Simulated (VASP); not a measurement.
# K2Pt (Immm) in VASP: a series of runs

Runs on K2Pt. Level: r2SCAN. Tasks: single point.

Everything below comes from runs of VASP 6.6.1. Logs are shortened: lines on timing, memory, paths and dates and some standing lists are left out, and cuts for length are marked.

## (1) The cell of the first run

The structure is orthorhombic, space group Immm (No. 71). The conventional cell has a = 5.284 Å, b = 5.390 Å, c = 7.548 Å, α = 90.00°, β = 90.00°, γ = 90.00°. K (site symmetry mm2) has 4 Pt at 3.25 to 3.29 Å and 6 K at 3.77 Å within 4.3 Å. Within 4.3 Å of Pt (site symmetry mmm) lie 8 K at 3.25 to 3.29 Å.

## (2) Single point, r2SCAN (strain -0.0200 x Voigt [0, 0, 0, 1, 0, 0])

POSCAR reads:

```
K2Pt
1.0
    0.0000000000      3.7361232641      3.7361232641
    3.7738618829     -0.0377386188      3.7738618829
    3.7738618829      3.7738618829     -0.0377386188
K Pt
2 1
Direct
    0.7500000000      0.7500000000      0.7500000000
    0.2500000000      0.2500000000      0.2500000000
    0.0000000000      0.0000000000      0.0000000000
```

INCAR.step1 reads:

```
SYSTEM = K2Pt
ALGO     = Normal         ! electronic algorithm
EDIFF    = 1E-4           ! SCF threshold, eV
ENCUT    = 520            ! plane-wave cutoff, eV
GGA      = PE             ! functional
ISMEAR   = 0              ! smearing method
LASPH    = .True.         ! aspherical terms in the spheres
LCHARG   = .False.        ! write CHGCAR
LREAL    = .False.        ! projectors in reciprocal space
LWAVE    = .True.         ! write WAVECAR
NBANDS   = 21             ! bands
NELM     = 80             ! most SCF steps
PREC     = Accurate       ! precision mode
SIGMA    = 0.05           ! smearing width, eV
```

INCAR.step2 reads:

```
SYSTEM = K2Pt
ALGO     = Normal         ! electronic algorithm
EDIFF    = 1E-6           ! SCF threshold, eV
ENCUT    = 520            ! plane-wave cutoff, eV
ISIF     = 2              ! what is computed and relaxed
ISMEAR   = 0              ! smearing method
ISTART   = 1            
LASPH    = .True.         ! aspherical terms in the spheres
LCHARG   = .True.         ! write CHGCAR
LELF     = .True.         ! ELF
LMIXTAU  = .True.       
LREAL    = .False.        ! projectors in reciprocal space
LVHAR    = .True.       
LWAVE    = .False.        ! write WAVECAR
METAGGA  = R2SCAN         ! meta-GGA
NBANDS   = 21             ! bands
NELM     = 80             ! most SCF steps
PREC     = Accurate       ! precision mode
SIGMA    = 0.05           ! smearing width, eV
```

KPOINTS reads:

```
k-points
0
Gamma
  6 6 6
  0 0 0
```

Potentials or basis: VASP PAW PBE potentials, release 64 (K_sv, Pt).

On the command line:

```
$ cat potpaw_PBE.64/K_sv/POTCAR potpaw_PBE.64/Pt/POTCAR > POTCAR
$ cp INCAR.step1 INCAR
$ mpirun -np 1 vasp_std > vasp.out
$ cp INCAR.step2 INCAR
$ mpirun -np 1 vasp_std > vasp.out
```

OUTCAR:

```text
SYSTEM = K2Pt
   EDIFF = 1E-6
   ENCUT = 520
   ISIF = 2
   ISMEAR = 0
   ISTART = 1
   LASPH = .True.
   LREAL = .False.
   METAGGA = R2SCAN
   NELM = 80
   PREC = Accurate

 ion  position               nearest neighbor table
   1  0.750  0.750  0.750-   3 3.25   3 3.25   3 3.29   3 3.29   2 3.77   2 3.77   2 3.77   2 3.77
                             2 3.77   2 3.77
   2  0.250  0.250  0.250-   3 3.25   3 3.25   3 3.29   3 3.29   1 3.77   1 3.77   1 3.77   1 3.77
                             1 3.77   1 3.77
   3  0.000  0.000  0.000-   1 3.25   2 3.25   1 3.25   2 3.25   1 3.29   2 3.29   2 3.29   1 3.29

  LATTYP: Found a body centered orthorhombic cell.
 ALAT       =     5.2836761908
 B/A-ratio  =     1.0202020202
 C/A-ratio  =     1.4284985478

  Lattice vectors:

 A1 = (  -3.7738618829,   0.0377386188,  -3.7738618829)
 A2 = (  -3.7738618829,  -0.0377386188,   3.7738618829)
 A3 = (   3.7738618829,   3.7738618829,  -0.0377386188)

Analysis of symmetry for initial positions (statically):
=====================================================================
 Subroutine PRICEL returns:
 Original cell was already a primitive cell.

 Routine SETGRP: Setting up the symmetry group for a
 body centered orthorhombic supercell.

 Subroutine GETGRP returns: Found  8 space group operations
 (whereof  8 operations were pure point group operations)
 out of a pool of  8 trial point group operations.

The static configuration has the point symmetry D_2h.

Analysis of symmetry for dynamics (positions and initial velocities):
=====================================================================
 Subroutine PRICEL returns:
 Original cell was already a primitive cell.

 Routine SETGRP: Setting up the symmetry group for a
 body centered orthorhombic supercell.

 Subroutine GETGRP returns: Found  8 space group operations
 (whereof  8 operations were pure point group operations)
 out of a pool of  8 trial point group operations.

The dynamic configuration has the point symmetry D_2h.

 Subroutine INISYM returns: Found  8 space group operations
 (whereof  8 operations are pure point group operations),
 and found     1 'primitive' translations

----------------------------------------------------------------------------------------

                                     Primitive cell

  volume of cell :     107.4842

  direct lattice vectors                    reciprocal lattice vectors
     0.000000000  3.736123264  3.736123264    -0.132490275  0.133828561  0.133828561
[... 82 lines left out ...]
   ISPIN  =      1    spin polarized calculation?
   LNONCOLLINEAR =      F non collinear calculations
   LSORBIT =      F    spin-orbit coupling
   LASPH  =      T    aspherical Exc in radial PAW
   ENCUT  =  520.0 eV  38.22 Ry    6.18 a.u.   9.82  9.92  9.92*2*pi/ulx,y,z
   NELM   =     80;   NELMIN=  2; NELMDL=  0     # of ELM steps
   EDIFF  = 0.1E-05   stopping-criterion for ELM
   LREAL  =      F    real-space projection
[... 7 lines left out ...]
   TEBEG  =    0.0;   TEEND  =   0.0 temperature during run
   PSTRESS=    0.0 pullay stress
   NELECT =      28.0000    total number of electrons
   NUPDOWN=      -1.0000    fix difference up-down
   EMIN   =  10.00;   EMAX   =-10.00  energy-range for DOS
   EFERMI =   0.00;   METHOD = LEGACY
   ISMEAR =     0;   SIGMA  =   0.05  broadening in eV -4-tet -1-fermi 0-gaus
   EFERMI_NEDOS =   21; number of points for ismear=-14 and -15
   IALGO  =     38    algorithm
   IMIX   =      4    mixing-type and parameters
     AMIX     =   0.40;   BMIX     =  1.00
     AMIX_MAG =   1.60;   BMIX_MAG =  1.00
  volume/ion in A,a.u.               =      35.83       241.78
  Fermi-wavevector in a.u.,A,eV,Ry     =   1.045553  1.975808 14.873627  1.093181
  Thomas-Fermi vector in A             =   2.180353
   LORBIT       =      0    0 simple, 1 ext, 2 COOP (PROOUT), +10 PAW based schemes
   METAGGA = R2SCAN    functional components
   LHFCALC =     F    Hartree Fock is set to
   AEXX    =    0.0000 exact exchange contribution
   IVDW    =     0    specifies the selected vdW correction
   LEPSILON=     F    determine dielectric tensor
   LRPA    =     F    only Hartree local field effects (RPA)
 non-spin polarized calculation
 Gauss-broadening in eV      SIGMA  =   0.05
  energy-cutoff  :      520.00
  volume of cell :      107.48
 maximum number of plane-waves:      2914
   NGX = 19   NGY = 19   NGZ = 19

 number of electron      28.0000003 magnetization

 Free energy of the ion-electron system (eV)
  ---------------------------------------------------
  ext. energy  EPLUGINS =         0.00000000
  ---------------------------------------------------
  free energy    TOTEN  =       -63.61455594 eV

  energy without entropy =      -63.61455594  energy(sigma->0) =      -63.61455594

 E-fermi :   0.5529     XC(G=0):  -8.0224

 val. band max:        0.2651149712   @ k =   0.0000   0.5000   0.5000
 cond. band min:       1.7839603618   @ k =   0.0000   0.5000   0.0000
 fundamental gap:      1.5188453906
 Fermi energy:         0.5528814539

 k-point     1 :       0.0000    0.0000    0.0000
  band No.  band energies     occupation
      1     -30.8918      2.00000
      2     -30.8272      2.00000
      3     -13.7270      2.00000
      4     -13.7230      2.00000
      5     -13.7188      2.00000
      6     -13.5083      2.00000
[... 565 lines left out ...]
     20       7.6259      0.00000
     21       7.6523      0.00000

 [... further k-points ...]

------------------------ aborting loop because EDIFF is reached ----------------------------------------

  FORCE on cell =-STRESS in cart. coord.  units (eV):
  Direction    XX          YY          ZZ          XY          YZ          ZX
  --------------------------------------------------------------------------------------
  -------------------------------------------------------------------------------------
  Total        0.0409207      0.0398570      0.0398570      0.0000000      0.1294294      0.0000000
  in kB        0.6099714      0.5941156      0.5941156      0.0000000      1.9292965      0.0000000
  external PRESSURE =       0.5994008 kB  Pullay stress =       0.0000000 kB

 VOLUME and BASIS-vectors are now :
 -----------------------------------------------------------------------------
  energy-cutoff  :      520.00
  volume of cell :      107.48
      direct lattice vectors                 reciprocal lattice vectors
     0.000000000  3.736123264  3.736123264    -0.132490275  0.133828561  0.133828561
     3.773861883 -0.037738619  3.773861883     0.132490275 -0.131178490  0.131178490
     3.773861883  3.773861883 -0.037738619     0.132490275  0.131178490 -0.131178490

 POSITION                                       TOTAL-FORCE (eV/Angst)
 -----------------------------------------------------------------------------------
      5.66079      5.60418      5.60418        -0.028089      0.000000      0.000000
      1.88693      1.86806      1.86806         0.028089     -0.000000     -0.000000
      0.00000      0.00000      0.00000         0.000000      0.000000      0.000000
 -----------------------------------------------------------------------------------
    total drift:                               -0.000000     -0.000000      0.000000

  FREE ENERGIE OF THE ION-ELECTRON SYSTEM (eV)
  ---------------------------------------------------
  free  energy   TOTEN  =       -63.6145559391 eV

  energy  without entropy=      -63.6145559391  energy(sigma->0) =      -63.61455594
```

Wall time 8.7 min (1 thread of Intel Xeon 8259CL, shared host); peak memory 0.32 GiB.

Results:

* Free energy: -63.6146 eV
* Pressure: 0.1 GPa
* Largest force: 0.028 eV/Å
* Band gap on the k mesh: 1.52 eV (least direct gap 1.58 eV)

Forces in eV/Å, atoms in the order of the input:
```
K   -0.028  0.000  0.000
K    0.028  0.000  0.000
Pt   0.000  0.000  0.000
```

Caveat: the cell differs from its parent crystal (strain -0.0200 x Voigt [0, 0, 0, 1, 0, 0]); the PAW data sets were made with another functional, which shifts forces and pressure a little; spin-orbit coupling is left out, which moves the levels of the heavy elements. A k mesh can miss the band edges.

## (3) Single point, r2SCAN (strain +0.0150 x Voigt [0, 0, 0, 1, 0, 0])

POSCAR reads:

```
K2Pt
1.0
    0.0000000000      3.8021658470      3.8021658470
    3.7738618829      0.0283039641      3.7738618829
    3.7738618829      3.7738618829      0.0283039641
K Pt
2 1
Direct
    0.7500000000      0.7500000000      0.7500000000
    0.2500000000      0.2500000000      0.2500000000
    0.0000000000      0.0000000000      0.0000000000
```

INCAR.step1 reads:

```
PREC = Accurate
ENCUT = 520
ISMEAR = 0
SIGMA = 0.05
LREAL = F
LASPH = T
NELM = 80
NBANDS = 21
GGA = PE
ALGO = Normal
EDIFF = 1E-4
LWAVE = T
LCHARG = F
```

INCAR.step2 reads:

```
PREC = Accurate
ENCUT = 520
EDIFF = 1E-6
ISMEAR = 0
SIGMA = 0.05
LREAL = F
LASPH = T
NELM = 80
ALGO = Normal
ISIF = 2
LWAVE = F
LCHARG = F
METAGGA = R2SCAN
LMIXTAU = T
NBANDS = 21
ISTART = 1
```

KPOINTS reads:

```
Automatic mesh
0
Gamma
  6 6 6
```

Potentials or basis: VASP PAW PBE potentials, release 64 (K_sv, Pt).

On the command line:

```
$ cat potpaw_PBE.64/K_sv/POTCAR potpaw_PBE.64/Pt/POTCAR > POTCAR
$ cp INCAR.step1 INCAR
$ mpirun -np 1 vasp_std > vasp.out
$ cp INCAR.step2 INCAR
$ mpirun -np 1 vasp_std > vasp.out
```

OUTCAR:

```text
PREC = Accurate
   ENCUT = 520
   EDIFF = 1E-6
   ISMEAR = 0
   LREAL = F
   LASPH = T
   NELM = 80
   ISIF = 2
   METAGGA = R2SCAN
   ISTART = 1

 ion  position               nearest neighbor table
   1  0.750  0.750  0.750-   3 3.25   3 3.25   3 3.28   3 3.28   2 3.77   2 3.77   2 3.77   2 3.77
                             2 3.77   2 3.77
   2  0.250  0.250  0.250-   3 3.25   3 3.25   3 3.28   3 3.28   1 3.77   1 3.77   1 3.77   1 3.77
                             1 3.77   1 3.77
   3  0.000  0.000  0.000-   1 3.25   2 3.25   1 3.25   2 3.25   2 3.28   1 3.28   1 3.28   2 3.28
[... 776 lines left out ...]
  Direction    XX          YY          ZZ          XY          YZ          ZX
  --------------------------------------------------------------------------------------
  -------------------------------------------------------------------------------------
  Total        0.0383317      0.0377175      0.0377175     -0.0000000     -0.0970697      0.0000000
  in kB        0.5713545      0.5621990      0.5621990     -0.0000000     -1.4468747      0.0000000
  external PRESSURE =       0.5652508 kB  Pullay stress =       0.0000000 kB

 VOLUME and BASIS-vectors are now :
 -----------------------------------------------------------------------------
  energy-cutoff  :      520.00
  volume of cell :      107.49
      direct lattice vectors                 reciprocal lattice vectors
     0.000000000  3.802165847  3.802165847    -0.132490275  0.131503995  0.131503995
     3.773861883  0.028303964  3.773861883     0.132490275 -0.133491461  0.133491461
     3.773861883  3.773861883  0.028303964     0.132490275  0.133491461 -0.133491461

 POSITION                                       TOTAL-FORCE (eV/Angst)
 -----------------------------------------------------------------------------------
      5.66079      5.70325      5.70325         0.021035      0.000000      0.000000
      1.88693      1.90108      1.90108        -0.021035      0.000000      0.000000
      0.00000      0.00000      0.00000        -0.000000     -0.000000     -0.000000
 -----------------------------------------------------------------------------------
    total drift:                               -0.000000     -0.000000      0.000000

  FREE ENERGIE OF THE ION-ELECTRON SYSTEM (eV)
  ---------------------------------------------------
  free  energy   TOTEN  =       -63.6151252043 eV

  energy  without entropy=      -63.6151252043  energy(sigma->0) =      -63.61512520
```

OUTCAR.step1:

```text
PREC = Accurate
   ENCUT = 520
   ISMEAR = 0
   LREAL = F
[... 805 lines left out ...]
      5.66079      5.70325      5.70325         0.021038     -0.000000     -0.000000
      1.88693      1.90108      1.90108        -0.021038      0.000000      0.000000
      0.00000      0.00000      0.00000         0.000000      0.000000     -0.000000
 -----------------------------------------------------------------------------------
    total drift:                               -0.000000     -0.000000      0.000000

  FREE ENERGIE OF THE ION-ELECTRON SYSTEM (eV)
  ---------------------------------------------------
  free  energy   TOTEN  =        -8.1484545297 eV

  energy  without entropy=       -8.1484545297  energy(sigma->0) =       -8.14845453
```

OSZICAR.step1:

```text
N       E                     dE             d eps       ncg     rms          rms(c)
DAV:   1     0.190193047611E+03    0.19019E+03   -0.12832E+04  1940   0.116E+03
DAV:   2     0.419406988301E+01   -0.18600E+03   -0.17609E+03  2269   0.319E+02
DAV:   3    -0.822478201433E+01   -0.12419E+02   -0.12329E+02  3269   0.660E+01
DAV:   4    -0.876337261419E+01   -0.53859E+00   -0.53792E+00  2781   0.114E+01
DAV:   5    -0.878211106734E+01   -0.18738E-01   -0.18738E-01  2879   0.140E+00    0.550E+00
DAV:   6    -0.821599183934E+01    0.56612E+00   -0.23795E+00  2182   0.592E+00    0.536E+00
DAV:   7    -0.816361392297E+01    0.52378E-01   -0.22914E-01  3355   0.229E+00    0.304E+00
DAV:   8    -0.814183311616E+01    0.21781E-01   -0.85877E-02  2218   0.170E+00    0.403E-01
DAV:   9    -0.814582866854E+01   -0.39956E-02   -0.73501E-03  2640   0.371E-01    0.197E-01
DAV:  10    -0.814770856205E+01   -0.18799E-02   -0.15657E-03  2092   0.182E-01    0.684E-02
DAV:  11    -0.814841139475E+01   -0.70283E-03   -0.12352E-03  1744   0.138E-01    0.270E-02
DAV:  12    -0.814845452971E+01   -0.43135E-04   -0.15769E-04  1970   0.531E-02
   1 F= -.81484545E+01 E0= -.81484545E+01  d E =-.190842E-11
```

Run time: 8.4 min. Hardware: 1 thread of Intel Xeon 8259CL, shared host; peak memory 0.32 GiB.

Results:

* Free energy: -63.6151 eV
* Pressure: 0.1 GPa
* Largest force: 0.021 eV/Å
* Band gap on the k mesh: 1.53 eV (least direct gap 1.59 eV)

Forces on the atoms (eV/Å):
```
K    0.021  0.000  0.000
K   -0.021  0.000  0.000
Pt   0.000  0.000  0.000
```

Caveat: the cell differs from its parent crystal (strain +0.0150 x Voigt [0, 0, 0, 1, 0, 0]); the PAW data sets were made with another functional, which shifts forces and pressure a little; spin-orbit coupling is left out, which moves the levels of the heavy elements.

(Continued in part 2 of 3.)
